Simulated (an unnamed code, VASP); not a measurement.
**Cross-check of TiSe2 between VASP and the unnamed code**

One calculation is typed for both programs; each brings its own data sets and cutoff. How far apart do they land?

Program: the unnamed code. Level of theory: plane waves, with VASP 6.6.1 beside it; single point at HSE06. Results are calculated unless marked as measured.

## (1) The structure

It takes space group P-3m1 (No. 164, trigonal). The conventional cell has a = 3.617 Å, b = 3.617 Å, c = 6.141 Å, α = 90.00°, β = 90.00°, γ = 120.00°. Nearest to Se lie 3 Ti at 2.61 Å. Nearest to Ti lie 6 Se at 2.61 Å. Farther neighbours and most contacts between anions are not listed.

## (2) VASP: single point, HSE06

A single point gives forces, pressure and levels at one fixed geometry, so differences don't come from the geometry; what else differs is listed under the comparison.

Lines of VASP's logs that name or quote its potential files are left out.

INCAR

```
SYSTEM = TiSe2
PREC = Accurate
ENCUT = 430
EDIFF = 1E-06
NELM = 100
ISMEAR = 0
SIGMA = 0.05
LREAL = .FALSE.
ALGO = Normal
LHFCALC = .TRUE.
AEXX = 0.25
GGA = PE
HFSCREEN = 0.2
LASPH = .TRUE.
NBANDS = 18
PRECFOCK = Fast
LWAVE = .FALSE.
LCHARG = .FALSE.
KPAR = 4
```

POSCAR

```
TiSe2
1.0
    3.6166530546      0.0000000000      0.0000000000
   -1.8083265273      3.1321134220      0.0000000000
    0.0000000000      0.0000000000      6.1409459671
Se Ti
2 1
Direct
    0.6666666667      0.3333333333      0.7448000000
    0.3333333333      0.6666666667      0.2552000000
    0.0000000000      0.0000000000      0.0000000000
```

KPOINTS

```
Automatic mesh
0
Gamma
5 5 3
0 0 0
```

PAW data sets: Se_GW and Ti_sv_GW (PBE family, release 64).

Command:

```console
> mpirun -np 4 vasp_std
```

Numbers of over 12 decimals in the logs are rounded to 6 here.

The log of the run:

```text
[banner, memory and clock lines left out]
running    4 mpi-ranks, on    1 nodes
 distrk:  each k-point on    1 cores,    4 groups
 distr:  one band on    1 cores,    1 groups

 POSCAR found type information on POSCAR SeTi
 POSCAR found :  2 types and       3 ions
 LDA part: xc-table for (Slater+PW92), standard interpolation
 found WAVECAR, reading the header
 POSCAR, INCAR and KPOINTS ok, starting setup
 FFT: planning ... GRIDC
 FFT: planning ... GRID_SOFT
 FFT: planning ... GRID
 reading WAVECAR
 the WAVECAR file was read successfully
 initial charge from wavefunction
 entering main loop
       N       E                     dE             d eps       ncg     rms          rms(c)
DAV:   1    -0.244537710551E+02   -0.24454E+02   -0.25192E+00   658   0.245E+01    0.319E+00
DAV:   2    -0.241611685044E+02    0.29260E+00   -0.21806E+00   600   0.212E+01    0.169E+00
DAV:   3    -0.241730267303E+02   -0.11858E-01   -0.29009E-01   620   0.912E+00    0.469E-01
DAV:   4    -0.241883452570E+02   -0.15319E-01   -0.15266E-02   632   0.106E+00    0.361E-01
DAV:   5    -0.241865961693E+02    0.17491E-02   -0.22214E-02   612   0.220E+00    0.284E-01
DAV:   6    -0.241861052926E+02    0.49088E-03   -0.46445E-03   654   0.113E+00    0.115E-01
DAV:   7    -0.241862779403E+02   -0.17265E-03   -0.26162E-04   624   0.116E-01    0.727E-02
DAV:   8    -0.241862412658E+02    0.36674E-04   -0.35465E-04   656   0.252E-01    0.514E-02
DAV:   9    -0.241862336761E+02    0.75897E-05   -0.64354E-05   624   0.144E-01    0.252E-02
DAV:  10    -0.241862364463E+02   -0.27702E-05   -0.55249E-06   616   0.253E-02    0.150E-02
DAV:  11    -0.241862361020E+02    0.34431E-06   -0.56223E-06   480   0.327E-02
   1 F= -.24186236E+02 E0= -.24186184E+02  d E =-.104682E-03
```

From OUTCAR (step 2):

```text
ion  position               nearest neighbor table
   1  0.667  0.333  0.745-   3 2.61   3 2.61   3 2.61
   2  0.333  0.667  0.255-   3 2.61   3 2.61   3 2.61
   3  0.000  0.000  0.000-   1 2.61   2 2.61   1 2.61   2 2.61   1 2.61   2 2.61

  LATTYP: Found a hexagonal cell.
 ALAT       =     3.6166530546
 C/A-ratio  =     1.6979638009

 Subroutine GETGRP returns: Found 12 space group operations
 (whereof 12 operations were pure point group operations)

The static configuration has the point symmetry D_3d.

 Found     12 irreducible k-points:

   k-points           NKPTS =     12   k-points in BZ     NKDIM =     75   number of bands    NBANDS=     18

   dimension x,y,z NGX =    24 NGY =   24 NGZ =   42
   dimension x,y,z NGXF=    48 NGYF=   48 NGZF=   84

   ENCUT  =  430.0 eV  31.60 Ry    5.62 a.u.   6.12  6.12 10.38*2*pi/ulx,y,z

   NELECT =      24.0000    total number of electrons

 k-points in reciprocal lattice and weights: Automatic mesh
   0.00000000  0.00000000  0.00000000       0.013
   0.20000000  0.00000000  0.00000000       0.080
   0.40000000 -0.00000000  0.00000000       0.080
   0.20000000  0.20000000  0.00000000       0.080
   0.40000000  0.20000000  0.00000000       0.080
   0.00000000  0.00000000  0.33333333       0.027
   0.20000000  0.00000000  0.33333333       0.080
   0.00000000  0.20000000  0.33333333       0.080
   0.40000000 -0.00000000  0.33333333       0.080
   0.00000000  0.40000000  0.33333333       0.080
   0.20000000  0.20000000  0.33333333       0.160
   0.40000000  0.20000000  0.33333333       0.160

  exchange ACFDT corr.  =         0.00000000  see jH, gK, PRB 81, 115126

 average (electrostatic) potential at core
       1 -49.9698       2 -49.9698       3 -95.6862

 E-fermi :   4.2461

 k-point     1 :       0.0000    0.0000    0.0000
  band No.  band energies     occupation
    ...
      8       1.1252      2.00000
      9       1.1252      2.00000
     10       3.8586      2.00000
     11       4.1635      1.98053
     12       4.1636      1.98051
     13       4.8111      0.00000
     14       4.8111      0.00000
     15       5.1438      0.00000
     16       7.4283      0.00000
     17       7.4284      0.00000
    ...

 k-point     2 :       0.2000    0.0000    0.0000
  band No.  band energies     occupation
    ...
      8       0.3932      2.00000
      9       1.2027      2.00000
     10       1.4815      2.00000
     11       2.9849      2.00000
     12       3.3172      2.00000
     13       4.7874      0.00000
     14       5.6965      0.00000
     15       5.7272      0.00000
     16       7.0816      0.00000
     17       7.3278      0.00000
    ...

 k-point     3 :       0.4000   -0.0000    0.0000
  band No.  band energies     occupation
    ...
      8      -0.1856      2.00000
      9       0.1534      2.00000
     10       1.1788      2.00000
     11       1.5980      2.00000
     12       2.2844      2.00000
     13       4.4820      0.00000
     14       5.7939      0.00000
     15       6.2173      0.00000
     16       7.3460      0.00000
     17       7.6749      0.00000
    ...

  energy-cutoff  :      430.00
  volume of cell :       69.56
      direct lattice vectors                 reciprocal lattice vectors
     3.616653055  0.000000000  0.000000000     0.276498737  0.159636620  0.000000000
    -1.808326527  3.132113422  0.000000000     0.000000000  0.319273240  0.000000000
     0.000000000  0.000000000  6.140945967     0.000000000  0.000000000  0.162841361

 POSITION                                       TOTAL-FORCE (eV/Angst)
 -----------------------------------------------------------------------------------
      1.80833      1.04404      4.57378        -0.000000      0.000000      1.002926
     -0.00000      2.08808      1.56717         0.000000     -0.000000     -1.002926
      0.00000      0.00000      0.00000        -0.000000      0.000000      0.000000
 -----------------------------------------------------------------------------------
    total drift:                                0.000003      0.000003     -0.000004

  FREE ENERGIE OF THE ION-ELECTRON SYSTEM (eV)
  ---------------------------------------------------
  free  energy   TOTEN  =       -24.1862361020 eV

  energy  without entropy=      -24.1861314202  energy(sigma->0) =      -24.18618376

[... 3 further parts left out ...]
```

This run has no spin polarisation, although Ti can carry a moment.

## (3) the unnamed code: single point, HSE06

The unnamed code runs on its default PAW (the set named soft_2) files.

The same cell, functional, mesh and smearing now go to the unnamed code, which takes its cutoff from its data sets.

input.yaml

```yaml
crystal:
  lattice:
    - [3.6166530546, 0.0, 0.0]
    - [-1.8083265273, 3.132113422, 0.0]
    - [0.0, 0.0, 6.1409459671]
  atoms:
    - { symbol: Se, position: [0.6666666667, 0.3333333333, 0.7448] }
    - { symbol: Se, position: [0.3333333333, 0.6666666667, 0.2552] }
    - { symbol: Ti, position: [0.0, 0.0, 0.0] }
hamiltonian:
  xc: { exchange: pbe, correlation: pbe, exx: { coeff: 0.25, omega: 0.2 } }
  pseudopotentials: { kind: paw }
kpoints:
  mp_grid: { grid: [5, 5, 3] }
scf:
  occupations: { method: gaussian, width: 0.05 }
  n_extra_bands: 4
output:
  forces: true
  stress: true
  eigenvalues: true
  write_density: true
  write_potential: true
  elf: true
  volumetric_format: npy
```

Command:

```console
> dft run input.yaml --threads 4 --pin off --max-ram 9216MiB --backend cpu --events-out ev --progress --plain --runs-dir out
```

The log of the run:

```text
Warning: output.stress: scf.convergence.dr2_threshold = 1e-7 eV (the SCF's general default) is looser than the 3e-10 eV advised for a printed stress (1e-10 eV for each atom of the cell: 3). What an SCF threshold leaves in a stress goes as its square root, and in the free energy as the threshold itself, and one threshold admits the most on a small cell: [figures from the program's tests cut] Set scf.convergence.dr2_threshold to 3e-10 eV or tighter. The threshold is an SCF's pass mark: one that does not reach it within its budget of iterations ends unconverged, or closes short of it on a stop that the run arms, and scf.convergence.dr2_threshold's page says what that costs each kind of run
Warning: output.stress: scf.exx.energy_threshold = 1e-6 eV is looser than the 3e-8 eV advised for a stress under a hybrid functional (1e-8 eV for each atom of the cell: 3). Every SCF of the exchange loop can meet its threshold on dr2 while the loop round them stops early: no threshold on dr2 bounds what that leaves in the stress. Set scf.exx.energy_threshold to 3e-8 eV or tighter. The threshold is the loop's pass mark: a loop that does not reach it within its budget of cycles ends unconverged, and scf.exx.energy_threshold's page has the law
scf.n_extra_bands = 4 over 22 filled bands (N_el = 44.0): the run solves 26 bands
Engine: dft, x86_64-unknown-linux-gnu
Pseudopotentials: kind: paw
Pseudopotential: Se, paw, valence charge 16, recommended cutoff 420 eV (normal), Se.paw
Pseudopotential: Ti, paw, valence charge 12, recommended cutoff 420 eV (normal), Ti.paw
Functional definition: unnamed
  parameter a_1 = 0.25
  parameter omega_1 = 0.2/angstrom
  exchange = pbe_x + (-a_1)*pbe_x_sr(omega_1) + a_1*exact_x_sr(omega_1)
  correlation = pbe_c
Crystal: 3 atoms, lattice volume = 69.563 Å³
Basis set: ecut = 420 eV, 1329 PW (Γ), exchange–correlation on 50×50×90 points (8 copies of the dense FFT grid, shifted against one another)
Bands: 26, of which v1, the nominal top of the filled ones, is band 22 counted from 1 (21 counted from 0)
Symmetry: 12 space group operations
Space group: P-3m1 (ITA 164), of the structure as read, at distance tolerance 4.1e-5 Å
k-points: 12 of 75
Non-local potential: Se, projectors of the file, l = 0: 2, l = 1: 2, l = 2: 3, l = 3: 1
Non-local potential: Ti, projectors of the file, l = 0: 3, l = 1: 2, l = 2: 3, l = 3: 1
PAW form: soft (Blöchl's): semilocal exchange-correlation on the pseudo side does not see the compensation charge
PAW frozen core: Se, regenerated for the run's functional, and the local potential with it (the file was generated under x = pbe(κ = 0.804, μ = 0.219515), c = pbe(β = 0.066725))
PAW frozen core: Ti, regenerated for the run's functional, and the local potential with it (the file was generated under x = pbe(κ = 0.804, μ = 0.219515), c = pbe(β = 0.066725))
PAW one-centre angular grid: Se, 590 points (default); XC on 64 Gauss nodes
PAW one-centre angular grid: Ti, 590 points (default); XC on 64 Gauss nodes
Initial density: superposition of atomic densities (neutral atoms: chi_scale 0, normalization atom), corrected by the library's trained network
Initial wavefunctions: pseudopotential atomic-orbital guess
Functional: x = pbe(κ = 0.804, μ = 0.219515), c = pbe(β = 0.066725), warm-up for x = pbe(κ = 0.804, μ = 0.219515) + 0.25 (exact − pbe) at short range (hse, ω = 0.2 Å⁻¹), c = pbe(β = 0.066725)
SCF iter   1: F=—  HF=-13441.099300 eV  |F-HF|=—  |Δ(HF+E_count)|=         —  Δρ=1.65e-3  dr2=1.14e-3  ethr=1.77e-3  ⟨swp⟩=5.2  Hψ=1130  notcnv=0
preconditioner: auto → none  [insulator: Δε(μ)=0.107 eV  Ē_g=6.499 eV  σ=0.050 eV  W_gap=0.70  n_scr=22 (ndim 8)  ℏωp=17.8 eV  f_vac=0.044  D(μ)=1.37/eV (n_scr^D=2)]
SCF iter   2: F=—  HF=-13441.100110 eV  |F-HF|=—  |Δ(HF+E_count)|=   8.10e-4  Δρ=7.95e-4  dr2=2.02e-4  ethr=2.60e-6  ⟨swp⟩=4.0  Hψ=966  notcnv=0
SCF iter   3: F=—  HF=-13441.100449 eV  |F-HF|=—  |Δ(HF+E_count)|=   3.39e-4  Δρ=9.46e-4  dr2=1.34e-3  ethr=4.59e-7  ⟨swp⟩=5.8  Hψ=764  notcnv=0  recentre
SCF iter   4: F=—  HF=-13441.100338 eV  |F-HF|=—  |Δ(HF+E_count)|=   1.11e-4  Δρ=4.54e-4  dr2=2.16e-4  ethr=4.59e-7  ⟨swp⟩=5.1  Hψ=731  notcnv=0
iter 5 solved again at ethr=2.41e-9 eV; its pass at ethr=4.59e-7 eV (dr2=1.06e-6 eV) is discarded
SCF iter   5: F=—  HF=-13441.100353 eV  |F-HF|=—  |Δ(HF+E_count)|=   1.49e-5  Δρ=5.20e-5  dr2=9.68e-7  ethr=2.41e-9  ⟨swp⟩=4.2  Hψ=1393  notcnv=0
SCF iter   6: F=—  HF=-13441.100354 eV  |F-HF|=—  |Δ(HF+E_count)|=   1.29e-6  Δρ=1.47e-5  dr2=1.68e-7  ethr=2.20e-9  ⟨swp⟩=3.8  Hψ=732  notcnv=0
SCF iter   7: F=—  HF=-13441.100354 eV  |F-HF|=—  |Δ(HF+E_count)|=   3.70e-8  Δρ=6.08e-6  dr2=1.78e-8  ethr=3.82e-10  ⟨swp⟩=3.3  Hψ=655  notcnv=0
SCF iter   8: F=—  HF=-13441.100354 eV  |F-HF|=—  |Δ(HF+E_count)|=   3.03e-9  Δρ=1.17e-6  dr2=9.87e-10  ethr=4.04e-11  ⟨swp⟩=4.4  Hψ=766  notcnv=0
SCF iter   9: F=-13441.100354 eV  HF=-13441.100354 eV  |F-HF|=2.91e-11  |Δ(HF+E_count)|=  8.66e-10  Δρ=2.02e-7  dr2=1.87e-11  ethr=2.24e-12  ⟨swp⟩=4.0  Hψ=745  notcnv=0
SCF 1 converged in 9 iterations: F = -13441.100354 eV  dr2 = 1.87e-11
  greatest PAW one-centre occupation: 1.000 electrons in one spin orbital (limit 2), on the Se atom at site 1 (counted from 0), in its partial waves of l = 2
[...]
preconditioner: auto → none  [insulator: Δε(μ)=0.131 eV  Ē_g=7.743 eV  σ=0.050 eV  W_gap=0.93  n_scr=22 (ndim 8)  ℏωp=17.8 eV  f_vac=0.046  D(μ)=0.37/eV (n_scr^D=0)]
[...]
SCF 4 stopped early in 5 iterations: F = -13443.651863 eV  dr2 = 8.08e-6
  Residual-converged pass: ⟨swp⟩=3.7  Hψ=841  notcnv=0  max |occ|·‖R‖ = 6.7e-6 eV (tolerance 6.7e-6 eV)  dr2=8.07e-6  dr2_onsite=1.78e-7  max |Δocc| = 1.8e-10
hybrid outer 3: dexx = +4.265e-4 eV, tail = 3.85e-4 eV, Δε = 4.07e-2 eV (about 4.81e-3 eV left of the loop's levels), ΔF = 4.26e-3 eV/Å (tail 5.04e-2)
Exchange kernel: α = 0.2500, screened, ω = 0.2000 Å⁻¹, Wigner–Seitz truncation, v(0) = 1122.9055 eV·Å³, q-mesh 5×5×3, nearest image of the exchange supercell L = 18.08 Å, pair-density grid 18×18×30, without the augmentation charges, whose exchange is taken in its separable form by FFT convolution over the k-point mesh (sized by the pseudopotential files, 24×24×45 at the most), smooth part of the exact exchange by density-matrix convolution
Frozen-core exchange: fock
[...]
preconditioner: auto → none  [insulator: Δε(μ)=0.165 eV  Ē_g=7.771 eV  σ=0.050 eV  W_gap=0.98  n_scr=22 (ndim 8)  ℏωp=17.8 eV  f_vac=0.046  D(μ)=0.13/eV (n_scr^D=0)]
[...]
SCF iter   6: F=—  HF=-13443.651926 eV  |F-HF|=—  |Δ(HF+E_count)|=   2.68e-8  Δρ=3.55e-7  dr2=1.53e-8  ethr=2.31e-12  ⟨swp⟩=6.6  Hψ=924  notcnv=0
Mixer restart at iter 6: flushing history
SCF iter   7: F=—  HF=-13443.651926 eV  |F-HF|=—  |Δ(HF+E_count)|=   1.25e-7  Δρ=5.36e-6  dr2=2.91e-8  ethr=1.00e-12  ⟨swp⟩=6.0  Hψ=861  notcnv=0
SCF iter   8: F=—  HF=-13443.651926 eV  |F-HF|=—  |Δ(HF+E_count)|=   3.44e-8  Δρ=8.86e-6  dr2=1.29e-7  ethr=1.20e-12 (applied; sched 1.00e-12)  ⟨swp⟩=5.9  Hψ=1118  notcnv=0  recentre
SCF iter   9: F=—  HF=-13443.651926 eV  |F-HF|=—  |Δ(HF+E_count)|=   2.15e-8  Δρ=2.34e-6  dr2=4.53e-9  ethr=1.15e-12 (applied; sched 1.00e-12)  ⟨swp⟩=6.0  Hψ=1121  notcnv=0
SCF iter  10: F=—  HF=-13443.651926 eV  |F-HF|=—  |Δ(HF+E_count)|=   2.35e-9  Δρ=6.01e-7  dr2=2.00e-10  ethr=1.00e-12  ⟨swp⟩=5.2  Hψ=809  notcnv=0
SCF iter  11: F=-13443.651926 eV  HF=-13443.651926 eV  |F-HF|=0.00e0  |Δ(HF+E_count)|=  3.49e-10  Δρ=4.59e-8  dr2=2.35e-12  ethr=1.00e-12  ⟨swp⟩=4.7  Hψ=709  notcnv=0
SCF 5 converged in 11 iterations: F = -13443.651926 eV  dr2 = 2.35e-12
  Residual-converged pass: ⟨swp⟩=2.9  Hψ=720  notcnv=0  max |occ|·‖R‖ = 2.3e-7 eV (tolerance 2.7e-7 eV)  dr2=2.30e-12  dr2_onsite=1.93e-13  max |Δocc| = 4.3e-14
hybrid outer 4: dexx = +1.199e-5 eV, tail = 8.73e-6 eV, Δε = 7.00e-3 eV (about 1.24e-3 eV left of the loop's levels), ΔF = 1.49e-3 eV/Å (tail 2.10e-3)
Exchange kernel: α = 0.2500, screened, ω = 0.2000 Å⁻¹, Wigner–Seitz truncation, v(0) = 1122.9055 eV·Å³, q-mesh 5×5×3, nearest image of the exchange supercell L = 18.08 Å, pair-density grid 18×18×30, without the augmentation charges, whose exchange is taken in its separable form by FFT convolution over the k-point mesh (sized by the pseudopotential files, 24×24×45 at the most), smooth part of the exact exchange by density-matrix convolution
Frozen-core exchange: fock
SCF iter   1: F=—  HF=-13443.651927 eV  |F-HF|=—  |Δ(HF+E_count)|=         —  Δρ=1.78e-6  dr2=2.93e-9  ethr=3.48e-10  ⟨swp⟩=7.2  Hψ=810  notcnv=0
preconditioner: auto → none  [insulator: Δε(μ)=0.170 eV  Ē_g=7.774 eV  σ=0.050 eV  W_gap=0.98  n_scr=22 (ndim 8)  ℏωp=17.8 eV  f_vac=0.046  D(μ)=0.11/eV (n_scr^D=0)]
SCF iter   2: F=—  HF=-13443.651927 eV  |F-HF|=—  |Δ(HF+E_count)|=   2.27e-9  Δρ=2.22e-6  dr2=8.42e-9  ethr=6.16e-12  ⟨swp⟩=4.5  Hψ=768  notcnv=0
SCF iter   3: F=-13443.651927 eV  HF=-13443.651927 eV  |F-HF|=2.18e-10  |Δ(HF+E_count)|=   1.31e-9  Δρ=5.96e-7  dr2=2.93e-10  ethr=6.16e-12  ⟨swp⟩=4.8  Hψ=685  notcnv=0
SCF 6 converged in 3 iterations: F = -13443.651927 eV  dr2 = 2.93e-10
  Residual-converged pass: ⟨swp⟩=3.2  Hψ=829  notcnv=0  max |occ|·‖R‖ = 2.4e-7 eV (tolerance 2.7e-7 eV)  dr2=3.04e-10  dr2_onsite=3.01e-11  max |Δocc| = 3.9e-14
hybrid outer 5: dexx = +1.810e-9 eV, tail = 6.64e-10 eV, Δε = 5.82e-5 eV (about 1.32e-5 eV left of the loop's levels), ΔF = 7.58e-5 eV/Å (tail 1.81e-4)
hybrid SCF converged: 5 outer / 43 inner (+9 warm-up), last move |dexx| = 1.81e-9 eV, tail = 6.64e-10 eV
Stability not checked: this state was not tested for a lower state beside it, because the functional holds exact exchange (a hybrid, or Hartree-Fock), whose exchange loop this test does not read (fock_operator; see scf.lower_state_search)
Free energy (F): -13443.651927 eV
Frozen-core exchange: fock
Harris-Foulkes:  -13443.651927 eV  (|F-HF|=2.18e-10)
Internal energy: -13443.651784 eV  (E = F + TS)
E sigma→0 (E₀):  -13443.651855 eV
Entropy (-TS):   -0.000143 eV (-0.048 meV/atom)
Fermi energy:    8.824512 eV
--- Per-component energies (eV) ---
  E_band       = -1092.479103
  E_kinetic    = 503.573097
  E_local      = -5929.214902  (includes V_loc(G=0)·N_el)
  E_nonlocal   = -1189.475070
  E_hartree    = 2845.972628
  E_xc         = -245.796046
  E_vxc        = -254.535677  (∫ρ·V_xc dr)
  E_exx        = -176.441075  (= α·E_x^exact, valence–valence)
  E_paw        = -4749.949481  (= ΣΔE_a)
  E_vpaw       = 438.111720  (= ΣTr[D̂ρ^β])
  E_aug_tail   = -0.001066  (compensation charges beyond the density's cutoff)
  E_ewald      = -4500.005640
  E_core_change = -2.314228  (= ΣΔE_core)
  E_smearing   = -0.000143  (= −TS)
  E_closure    = -0.000000  (closes the sum)
  Σ components = -13443.651927   (vs F -13443.651927, Δ=0.00e0)
--- Forces (eV/Å), atoms counted from 1 ---
  atom   1  Se     0.00000000    -0.00000000     0.98833674
  atom   2  Se    -0.00000000     0.00000000    -0.98833674
  atom   3  Ti    -0.00000000     0.00000000     0.00000000
  max |Σ_I F_I| component: 6.94e-18 eV/Å
--- Stress (GPa, compression-positive) ---
       -4.297676      -0.000000       0.000000
        0.000000      -4.297676      -0.000000
        0.000000      -0.000000      -5.507408
  P = ⅓ Tr σ = -4.7009 GPa (-47.009 kbar)
--- Band table (eV; the first three rows and the last of 12) ---
  k-point 0: bands = [... 18 lower, 5.7012, 8.4372, 8.7467, 8.7467, 9.3873, 9.3873, 9.7184, 12.0117]
  k-point 1: bands = [... 18 lower, 5.7402, 6.5350, 8.5870, 8.5870, 9.3825, 9.3825, 10.1471, 12.2405]
  k-point 2: bands = [... 18 lower, 5.7785, 6.0590, 7.5626, 7.8930, 9.3632, 10.2753, 10.3056, 11.6676]
  k-point 11: bands = [... 18 lower, 5.0380, 5.3301, 5.8239, 6.2520, 9.7633, 10.4419, 10.5991, 11.4819]
```

Elapsed: 9.8 s, on 4 threads of AMD EPYC 9B45 (Zen 5), shared host; peak memory 1.3 GiB.

The run ends at a pressure of -4.70 GPa, with forces up to 0.99 eV/Å.

## (4) Side by side

Known differences besides the PAW data sets themselves: exact exchange at q = 0 is treated differently, which shows on coarse meshes; VASP keeps PBE cores, the unnamed code makes them for the functional; the data sets hold 44 valence electrons in the unnamed code (default PAW (the set named soft_2) files) and 24 in VASP; the cutoff is 420 eV in the unnamed code and 430 eV in VASP; VASP takes a coarser grid for exact exchange (PRECFOCK = Fast). Total energies have different zeros and are not compared.

Compared:

```tsv
quantity	unnamed code	VASP	difference
gap on the k mesh (eV)	0.170	0.179	-0.009
```

Forces (eV/Å; atoms numbered as in POSCAR):

```tsv
atom	unnamed code x, y, z	VASP x, y, z
Se1	0.000, 0.000, 0.988	0.000, 0.000, 1.003
Se2	0.000, 0.000, -0.988	0.000, 0.000, -1.003
Ti3	0.000, 0.000, 0.000	0.000, 0.000, 0.000
```

The forces differ by 6.9 meV/Å r.m.s., which is 1.5 % of the r.m.s. force of 0.47 eV/Å (both taken over all components).

## (5) Outcome

```
r.m.s. force difference (single point, HSE06) : 1.5 % of the r.m.s. force
```

**Reading.** The r.m.s. force difference is 1.5 % of the r.m.s. force (single point, HSE06), within the 3 % picked in this series as the mark of a large difference. How closely two codes agree says nothing of how well the functional describes the real material.

[Lines on the potential files, build, host, timing and source positions are cut from VASP's logs without a mark.]

[Logs are printed without paths, hosts, clocks, repeated set-up lines and the standing remarks that a program may print on its own settings, such as how far it seeks lower states.]

[Hosts, paths, dates, database ids (printed as entryN), source tags and the programs' standing remarks are cut or masked in the printed files.]
